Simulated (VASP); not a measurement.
# HfB2 with and without spin-orbit coupling, part 2 of 4

What does spin-orbit coupling change in HfB2, and what does it cost? All runs use PBE. Left out of this account: 1 further run (self-consistent run: a reference on another mesh). The start is a cell from a database of measured crystal structures.

VASP 6.6.1, plane waves and PAW; the level of theory is named at each step.

So far. Step 2 (Bands along the symmetry lines (PBE)): There is no gap at this level.

**3. Band structure (PBE + SOC)**

This step: PBE, spin-orbit coupling; plane waves and PAW (Hf_pv, B) (VASP 6.6.1).

Levels along the symmetry lines show where the bands peak and cross; KPOINTS_OPT computes them in the converged potential. Spin-orbit coupling needs spinors and the noncollinear program, where each band holds one electron.

INCAR reads:

```
SYSTEM = HfB2
PREC = Accurate
ENCUT = 420
EDIFF = 1E-06
NELM = 100
ISMEAR = -1
SIGMA = 0.05
LREAL = .FALSE.
ALGO = Normal
GGA = PE
LNONCOLLINEAR = .TRUE.
MAGMOM = 0 0 0 0 0 0 0 0 0
NBANDS = 28
GGA_COMPAT = .FALSE.
LASPH = .TRUE.
LSORBIT = .TRUE.
LMAXMIX = 4
LORBIT = 11
LWAVE = .FALSE.
LCHARG = .FALSE.
KPAR = 4
```

POSCAR reads:

```
HfB2
1.0
    3.1400000000      0.0000000000      0.0000000000
   -1.5700000000      2.7193197679      0.0000000000
    0.0000000000      0.0000000000      3.4800000000
Hf B
1 2
Direct
    0.0000000000      0.0000000000      0.0000000000
    0.3333333333      0.6666666667      0.5000000000
    0.6666666667      0.3333333333      0.5000000000
```

KPOINTS reads:

```
Automatic mesh
0
Gamma
10 10 8
0 0 0
```

KPOINTS_OPT reads:

```
Line mode
16
Line-mode
Reciprocal
  0.00000000   0.00000000   0.00000000 GAMMA
  0.50000000   0.00000000   0.00000000 M

  0.50000000   0.00000000   0.00000000 M
  0.33333333   0.33333333   0.00000000 K

  0.33333333   0.33333333   0.00000000 K
  0.00000000   0.00000000   0.00000000 GAMMA

  0.00000000   0.00000000   0.00000000 GAMMA
  0.00000000   0.00000000   0.50000000 A

  0.00000000   0.00000000   0.50000000 A
  0.50000000   0.00000000   0.50000000 L

  0.50000000   0.00000000   0.50000000 L
  0.33333333   0.33333333   0.50000000 H

  0.33333333   0.33333333   0.50000000 H
  0.00000000   0.00000000   0.50000000 A

  0.50000000   0.00000000   0.50000000 L
  0.50000000   0.00000000   0.00000000 M

  0.33333333   0.33333333   0.00000000 K
  0.33333333   0.33333333   0.50000000 H
```

PAW data sets: Hf_pv and B (PBE family, release 64).

On the command line:

```
> mpirun -np 4 vasp_ncl
```

Output:

```text
[... set-up lines as in an earlier step ...]
 entering main loop
       N       E                     dE             d eps       ncg     rms          rms(c)
DAV:   1     0.397642944272E+02    0.39764E+02   -0.69448E+03  3928   0.928E+02
DAV:   2    -0.269844354815E+02   -0.66749E+02   -0.62979E+02  4624   0.247E+02
DAV:   3    -0.294297647711E+02   -0.24453E+01   -0.24185E+01  5268   0.361E+01
DAV:   4    -0.294472220228E+02   -0.17457E-01   -0.17424E-01  4916   0.329E+00
DAV:   5    -0.294473535607E+02   -0.13154E-03   -0.13152E-03  4836   0.263E-01    0.585E+01
DAV:   6    -0.271630550412E+02    0.22843E+01   -0.35088E+00  4684   0.130E+01    0.407E+01
DAV:   7    -0.270914863405E+02    0.71569E-01   -0.10607E+00  4840   0.722E+00    0.208E+01
DAV:   8    -0.270818007594E+02    0.96856E-02   -0.42241E-02  4716   0.140E+00    0.493E+00
DAV:   9    -0.270606046460E+02    0.21196E-01   -0.72509E-02  4596   0.199E+00    0.913E-01
DAV:  10    -0.270600483419E+02    0.55630E-03   -0.76916E-03  4524   0.654E-01    0.334E-01
DAV:  11    -0.270600011896E+02    0.47152E-04   -0.15311E-04  4760   0.102E-01    0.204E-01
DAV:  12    -0.270599919501E+02    0.92395E-05   -0.52523E-05  4620   0.530E-02    0.148E-02
DAV:  13    -0.270599914595E+02    0.49065E-06   -0.31045E-06  4528   0.139E-02
   1 F= -.27059991E+02 E0= -.27058738E+02  d E =-.250610E-02  mag=    -0.0000     0.0000    -0.0000
 Start KPOINTS_OPT (optional k-point list driver)
k-point batch [1-70\144]
       N       E                     dE             ncg
DAV:   1    -0.323575836262E+04   -0.23587E+05     3928
DAV:   2    -0.778251000751E+04   -0.45468E+04     4796
DAV:   3    -0.795868300272E+04   -0.17617E+03     5056
DAV:   4    -0.796040169478E+04   -0.17187E+01     4808
DAV:   5    -0.796042097759E+04   -0.19283E-01     4744
DAV:   6    -0.796042134915E+04   -0.37156E-03     4888
DAV:   7    -0.796042135877E+04   -0.96201E-05     4084
DAV:   8    -0.796042135910E+04   -0.33715E-06     3452
[...]
k-point batch [141-144\144]
       N       E                     dE             ncg
DAV:   1     0.379580677867E+05   -0.27864E+04      224
DAV:   2     0.376955070231E+05   -0.26256E+03      264
DAV:   3     0.376867454664E+05   -0.87616E+01      312
DAV:   4     0.376866886105E+05   -0.56856E-01      296
DAV:   5     0.376866881663E+05   -0.44419E-03      276
DAV:   6     0.376866881614E+05   -0.48487E-05      292
DAV:   7     0.376866881614E+05   -0.59488E-07      204
```

Elapsed: 36 s, on 4 MPI ranks of Intel Xeon 6975P-C (Granite Rapids), shared host; peak memory 1.1 GiB; 2.3 min of CPU time.

OUTCAR, selected parts (step 3):

```text
The static configuration has the point symmetry D_6h.

 Found     70 irreducible k-points:

   k-points           NKPTS =     70   k-points in BZ     NKDIM =     70   number of bands    NBANDS=     28

   NELECT =      16.0000    total number of electrons

 E-fermi :   7.5628

 k-point     1 :       0.0000    0.0000    0.0000
  band No.  band energies     occupation
    ...
     12       4.7175      1.00000
     13       4.8172      1.00000
     14       4.8172      1.00000
     15       4.9029      1.00000
     16       4.9029      1.00000
     17      11.5447      0.00000
     18      11.5447      0.00000
     19      11.7091      0.00000
     20      11.7091      0.00000
     21      12.2524      0.00000
    ...

 k-point     2 :       0.1000    0.0000    0.0000
  band No.  band energies     occupation
    ...
     12       4.6984      1.00000
     13       4.7782      1.00000
     14       4.7782      1.00000
     15       4.8753      1.00000
     16       4.8753      1.00000
     17      10.9163      0.00000
     18      10.9163      0.00000
     19      11.4695      0.00000
     20      11.4695      0.00000
     21      11.5891      0.00000
    ...

  Total        0.1377779      0.1377779      0.2833884      0.0000000     -0.0000000      0.0000000
  in kB        7.4288408      7.4288408     15.2800046      0.0000000     -0.0000000      0.0000000
  external PRESSURE =      10.0458954 kB  Pullay stress =       0.0000000 kB

 POSITION                                       TOTAL-FORCE (eV/Angst)
 -----------------------------------------------------------------------------------
      0.00000      0.00000      0.00000         0.000000      0.000000     -0.000000
     -0.00000      1.81288      1.74000        -0.000000      0.000000     -0.000000
      1.57000      0.90644      1.74000         0.000000     -0.000000      0.000000
 -----------------------------------------------------------------------------------
    total drift:                               -0.000000      0.000000     -0.000000

  FREE ENERGIE OF THE ION-ELECTRON SYSTEM (eV)
  ---------------------------------------------------
  free  energy   TOTEN  =       -27.0599914595 eV

  energy  without entropy=      -27.0574853607  energy(sigma->0) =      -27.05873841

 Spin-Orbit-Coupling matrix elements
 Ion:    1  E_soc:     -1.3129425
 Ion:    2  E_soc:     -0.0000566
 Ion:    3  E_soc:     -0.0000566

 total charge
# of ion       s       p       d       tot
------------------------------------------
    1        0.298   6.631   1.843   8.772
    2        0.664   1.275   0.000   1.939
    3        0.664   1.275   0.000   1.939
--------------------------------------------------
tot          1.626   9.180   1.843  12.649

 magnetization (x)
# of ion       s       p       d       tot
------------------------------------------
    1       -0.000  -0.000   0.000  -0.000
    2        0.000   0.000   0.000   0.000
    3        0.000   0.000   0.000   0.000
--------------------------------------------------
tot          0.000  -0.000   0.000   0.000

 magnetization (y)
# of ion       s       p       d       tot
------------------------------------------
    1        0.000   0.000   0.000   0.000
    2        0.000   0.000   0.000   0.000
    3       -0.000   0.000   0.000  -0.000
--------------------------------------------------
tot          0.000   0.000   0.000   0.000

 magnetization (z)
# of ion       s       p       d       tot
------------------------------------------
    1        0.000   0.000   0.000   0.000
    2        0.000   0.000   0.000   0.000
    3        0.000   0.000   0.000   0.000
--------------------------------------------------
tot          0.000   0.000   0.000   0.000

[... 7 parts as in an earlier step ...]

[... 5 further parts left out ...]
```

This step gave:

```
bands                   : 28
free energy (TOTEN)     : -27.06 eV
energy at zero smearing : -27.06 eV
Fermi energy            : 7.563 eV
pressure                : 1.005 GPa
```

On-site spin-orbit energy by atom:

```tsv
atom	on-site spin-orbit energy (eV)
Hf1	-1.31
B2	0.00
B3	0.00
```

Electronic bands along the path, in eV, zero at the Fermi level; # counts the bands kept:

```tsv
point	#7	#8	#9	#10	#11	#12	#13	#14
Γ	-2.75	-2.75	-2.66	-2.66	3.98	3.98	4.15	4.15
0.53 of the way	-3.00	-3.00	-2.16	-2.16	2.23	2.23	3.32	3.32
M	-3.32	-3.32	-2.77	-2.77	2.21	2.21	2.82	2.82
0.47 of the way	-3.69	-3.69	-0.84	-0.84	-0.29	-0.29	3.63	3.63
K	-2.54	-2.54	-2.46	-2.46	1.72	1.72	1.92	1.92
0.47 of the way	-3.57	-3.57	-1.03	-1.03	1.34	1.34	1.58	1.58
Γ	-2.75	-2.75	-2.66	-2.66	3.98	3.98	4.15	4.15
0.47 of the way	-2.22	-2.22	0.02	0.02	1.57	1.57	1.70	1.70
A	-1.09	-1.09	0.34	0.34	0.43	0.43	0.96	0.96
0.47 of the way	-3.58	-3.58	-1.46	-1.46	2.61	2.61	2.78	2.78
L	-4.60	-4.60	-2.53	-2.53	4.12	4.12	4.23	4.23
0.53 of the way	-3.88	-3.88	-2.73	-2.73	4.43	4.43	5.62	5.62
H	-3.18	-3.18	-2.86	-2.86	4.53	4.53	5.46	5.46
0.53 of the way	-4.09	-4.09	-1.85	-1.85	2.88	2.88	3.66	3.66
A	-1.09	-1.09	0.34	0.34	0.43	0.43	0.96	0.96
jump to L	-4.60	-4.60	-2.53	-2.53	4.12	4.12	4.23	4.23
0.47 of the way	-3.33	-3.33	-3.06	-3.06	1.52	1.52	4.99	4.99
M	-3.32	-3.32	-2.77	-2.77	2.21	2.21	2.82	2.82
jump to K	-2.54	-2.54	-2.46	-2.46	1.72	1.72	1.92	1.92
0.47 of the way	-2.95	-2.95	-2.73	-2.73	3.65	3.65	3.80	3.80
H	-3.18	-3.18	-2.86	-2.86	4.53	4.53	5.46	5.46
```

Of the projections kept (Hf, B), the largest for each band there; the rest of the weight can lie on other orbitals:

```tsv
point	#7	#8	#9	#10	#11	#12	#13	#14
Γ	B 0.63	B 0.63	B 0.66	B 0.66	Hf 1.00	Hf 1.00	Hf 0.93	Hf 0.93
M	B 0.88	B 0.88	Hf 0.87	Hf 0.87	B 0.81	B 0.81	Hf 1.00	Hf 1.00
K	Hf 0.59	Hf 0.59	Hf 0.58	Hf 0.58	Hf 0.79	Hf 0.79	Hf 0.77	Hf 0.77
Γ	B 0.63	B 0.63	B 0.66	B 0.66	Hf 1.00	Hf 1.00	Hf 0.93	Hf 0.93
A	B 1.00	B 1.00	Hf 0.77	Hf 0.77	Hf 0.79	Hf 0.79	Hf 0.98	Hf 0.98
L	Hf 0.74	Hf 0.74	Hf 0.55	Hf 0.55	B 0.72	B 0.72	Hf 0.96	Hf 0.96
```

There is no gap at this level. Without the coupling there was no gap either. The run took 3.8 times the core time, with 28 spinor bands against 21.

Of the bands kept, 4 cross the Fermi level on this path (spinor bands, one electron each).

**4. Density of states (PBE)**

This step: PBE; plane waves and PAW (Hf_pv, B) (VASP 6.6.1).

Here the states are counted by energy and projected on the atoms.

INCAR reads:

```
SYSTEM = HfB2
PREC = Accurate
ENCUT = 420
EDIFF = 1E-06
NELM = 100
ISMEAR = -5
SIGMA = 0.05
LREAL = .FALSE.
ALGO = Normal
GGA = PE
NBANDS = 21
LASPH = .TRUE.
LORBIT = 11
LWAVE = .FALSE.
LCHARG = .FALSE.
KPAR = 4
NEDOS = 2001
```

POSCAR is that of step 3.

KPOINTS is that of step 3.

On the command line:

```
> mpirun -np 4 vasp_std
```

Output:

```text
[... set-up lines as in an earlier step ...]
 entering main loop
       N       E                     dE             d eps       ncg     rms          rms(c)
DAV:   1     0.298091481987E+02    0.29809E+02   -0.63183E+03  2940   0.612E+02
DAV:   2    -0.273291319763E+02   -0.57138E+02   -0.53933E+02  3798   0.172E+02
DAV:   3    -0.287653616550E+02   -0.14362E+01   -0.14251E+01  3543   0.198E+01
DAV:   4    -0.287686691029E+02   -0.33074E-02   -0.33081E-02  3201   0.109E+00
DAV:   5    -0.287686757601E+02   -0.66572E-05   -0.66626E-05  3432   0.459E-02    0.525E+01
DAV:   6    -0.265161098139E+02    0.22526E+01   -0.93834E-01  3090   0.855E+00    0.383E+01
DAV:   7    -0.264593148705E+02    0.56795E-01   -0.50667E-01  3280   0.513E+00    0.115E+01
DAV:   8    -0.264001055673E+02    0.59209E-01   -0.98482E-02  3120   0.261E+00    0.122E+00
DAV:   9    -0.263947347465E+02    0.53708E-02   -0.10131E-02  3085   0.798E-01    0.311E-01
DAV:  10    -0.263948204919E+02   -0.85745E-04   -0.56375E-04  3200   0.185E-01    0.225E-01
DAV:  11    -0.263948259688E+02   -0.54769E-05   -0.71532E-05  3318   0.489E-02    0.102E-01
DAV:  12    -0.263948243659E+02    0.16029E-05   -0.29575E-06  3225   0.103E-02    0.466E-03
DAV:  13    -0.263948231925E+02    0.11734E-05   -0.13683E-07  1630   0.258E-03    0.456E-03
DAV:  14    -0.263948234619E+02   -0.26939E-06   -0.10539E-08  1580   0.742E-04
   1 F= -.26394823E+02 E0= -.26394823E+02  d E =0.000000E+00
 -----------------------------------------------------------------------------
|                                                                             |
|           W    W    AA    RRRRR   N    N  II  N    N   GGGG   !!!           |
|           W    W   A  A   R    R  NN   N  II  NN   N  G    G  !!!           |
|           W    W  A    A  R    R  N N  N  II  N N  N  G       !!!           |
|           W WW W  AAAAAA  RRRRR   N  N N  II  N  N N  G  GGG   !            |
|           WW  WW  A    A  R   R   N   NN  II  N   NN  G    G                |
|           W    W  A    A  R    R  N    N  II  N    N   GGGG   !!!           |
|                                                                             |
|     Tetrahedron method does not include variations of the Fermi             |
|     occupations, so forces and stress will be inaccurate. We suggest        |
|     using a different smearing scheme ISMEAR = 1 or 2 for metals in         |
|     relaxations.                                                            |
|                                                                             |
 -----------------------------------------------------------------------------
```

Wall time 6 s (4 MPI ranks); peak memory 0.59 GiB; 21 s of CPU time.

OUTCAR, selected parts (step 4):

```text
The static configuration has the point symmetry D_6h.

 Found     70 irreducible k-points:

   NELECT =      16.0000    total number of electrons

 E-fermi :   7.8396

 k-point     1 :       0.0000    0.0000    0.0000
  band No.  band energies     occupation
    ...
      4      -6.0843      2.00000
      5       4.6687      2.00000
      6       4.7721      2.00000
      7       4.7721      2.00000
      8       4.8883      2.00000
      9      11.7006      0.00000
     10      11.7006      0.00000
     11      12.3319      0.00000
     12      12.3319      0.00000
     13      12.6614      0.00000
    ...

 k-point     2 :       0.1000    0.0000    0.0000
  band No.  band energies     occupation
    ...
      4      -5.8689      2.00000
      5       4.1751      2.00000
      6       4.7065      2.00000
      7       4.7571      2.00000
      8       4.8820      2.00000
      9      10.9680      0.00000
     10      11.5482      0.00000
     11      11.5515      0.00000
     12      11.9486      0.00000
     13      13.2969      0.00000
    ...

  Total        0.1450732      0.1450732      0.2668657      0.0000000      0.0000000      0.0000000
  in kB        7.8221920      7.8221920     14.3891187      0.0000000      0.0000000      0.0000000
  external PRESSURE =      10.0111676 kB  Pullay stress =       0.0000000 kB

 POSITION                                       TOTAL-FORCE (eV/Angst)
 -----------------------------------------------------------------------------------
      0.00000      0.00000      0.00000        -0.000000      0.000000      0.000000
     -0.00000      1.81288      1.74000        -0.000000      0.000000      0.000000
      1.57000      0.90644      1.74000         0.000000      0.000000      0.000000
 -----------------------------------------------------------------------------------
    total drift:                               -0.000000      0.000000      0.000000

  FREE ENERGIE OF THE ION-ELECTRON SYSTEM (eV)
  ---------------------------------------------------
  free  energy   TOTEN  =       -26.3948234619 eV

  energy  without entropy=      -26.3948234619  energy(sigma->0) =      -26.39482346

 total charge
# of ion       s       p       d       tot
------------------------------------------
    1        0.298   6.579   1.839   8.716
    2        0.664   1.275   0.000   1.939
    3        0.664   1.275   0.000   1.939
--------------------------------------------------
tot          1.626   9.129   1.839  12.595

[... 8 parts as in an earlier step ...]

[... 5 further parts left out ...]
```

With tetrahedra the forces and stress of a metal are not exact derivatives of the energy.

Numbers from this step:

| Item | Value |
| --- | --- |
| SCF cycles | 14 |
| bands | 21 |
| free energy (TOTEN) | -26.39 eV |
| Fermi energy | 7.840 eV |
| pressure | 1.001 GPa |
| DOS at the Fermi level | 0.1905 states/eV/cell |

The density of states has structure finer than the step of the table below, so its rows give means over 0.5 eV, whole bins alone (the curve runs from -12.0 to 7.02 eV). Peaks (eV: height): total -3.84: 3.00, -3.07: 1.95, 4.80: 2.04, 6.42: 2.37; Hf d -3.84: 0.615, -3.07: 0.482, 4.80: 1.15, 6.42: 1.05; B p -5.38: 0.503, -3.84: 1.09, -3.07: 0.582, 6.42: 0.426; Hf p -11.45: 0.0572, -5.46: 0.100, -3.92: 0.323, -3.07: 0.283; B s -10.42: 0.382, -9.22: 0.116, -8.20: 0.205.

States under -12.0 eV and over 7.0 eV are left out. Density of states against energy, zero at the Fermi level; means over each step; values in states/eV/cell:

```tsv
energy (eV)	total	Hf d	B p	Hf p	B s	Hf s
-11.5	0.601	0.0204	0.0301	0.0528	0.266	0.0307
-11.0	0.686	0.0438	0.0495	0.0494	0.291	0.0254
-10.5	0.835	0.0823	0.0770	0.0401	0.338	0.0223
-10.0	0.641	0.0620	0.0762	0.0305	0.241	0.0190
-9.5	0.253	0.0205	0.0332	0.0163	0.0940	0.00648
-9.0	0.223	0.0153	0.0387	0.0173	0.0724	0.00674
-8.5	0.634	0.0590	0.129	0.0379	0.185	0.0155
-8.0	0.726	0.0661	0.165	0.0449	0.187	0.0235
-7.5	0.603	0.0592	0.152	0.0335	0.124	0.0304
-7.0	0.655	0.0697	0.178	0.0347	0.0999	0.0452
-6.5	0.751	0.0826	0.220	0.0425	0.0782	0.0626
-6.0	0.684	0.0801	0.245	0.0447	0.0504	0.0337
-5.5	1.15	0.142	0.440	0.0842	0.0567	0.0519
-5.0	1.07	0.159	0.412	0.0642	0.0507	0.0337
-4.5	1.46	0.254	0.533	0.121	0.0426	0.0378
-4.0	2.14	0.418	0.773	0.229	0.0224	0.0280
-3.5	1.43	0.293	0.533	0.143	0.0117	0.00724
-3.0	1.50	0.402	0.436	0.190	0.00627	0.00222
-2.5	1.00	0.398	0.210	0.0508	0.00404	0.00384
-2.0	0.872	0.392	0.150	0.0253	0.00260	0.00531
-1.5	0.621	0.294	0.100	0.0130	0.00111	0.00315
-1.0	0.293	0.146	0.0436	0.00507	4.8e-4	0.00101
-0.5	0.141	0.0768	0.0171	0.00191	3.1e-4	1.8e-4
0.0	0.199	0.101	0.0316	0.00265	5.2e-4	7.5e-4
0.5	0.443	0.207	0.0827	0.00772	0.00232	0.00194
1.0	0.853	0.388	0.160	0.0196	0.0126	0.00463
1.5	1.14	0.491	0.210	0.0321	0.0340	0.0118
2.0	1.01	0.494	0.153	0.0234	0.0297	0.0103
2.5	1.08	0.586	0.141	0.0244	0.0300	0.00917
3.0	1.28	0.734	0.150	0.0319	0.0353	0.0128
3.5	1.27	0.710	0.152	0.0374	0.0446	0.0192
4.0	1.57	0.869	0.194	0.0511	0.0609	0.0365
4.5	1.82	1.01	0.211	0.0710	0.0882	0.0438
5.0	1.83	1.01	0.187	0.0680	0.113	0.0611
5.5	1.45	0.770	0.170	0.0479	0.0990	0.0511
6.0	1.50	0.690	0.251	0.0544	0.112	0.0580
6.5	2.02	0.877	0.371	0.0978	0.138	0.0990
```

Of the states within 0.3 eV of the Fermi level, the largest shares in the PAW spheres are Hf d 50 % and B p 16 %. The rest lies in smaller channels or between the spheres.

[end of part 2 of 4]

[Lines on the potential files, build, host, timing and source positions are cut from VASP's logs without a mark.]

[Logs are printed without paths, hosts, clocks, repeated set-up lines and the standing remarks that a program may print on its own settings, such as how far it seeks lower states.]

[Hosts, paths, dates, database ids (printed as entryN), source tags and the programs' standing remarks are cut or masked in the printed files.]

[A measured line is paired with the nearest computed mode of its activity, which favours agreement.]

[In band tables of VASP the shares of atoms and orbitals are scaled to a sum of 1 inside the atoms' spheres.]
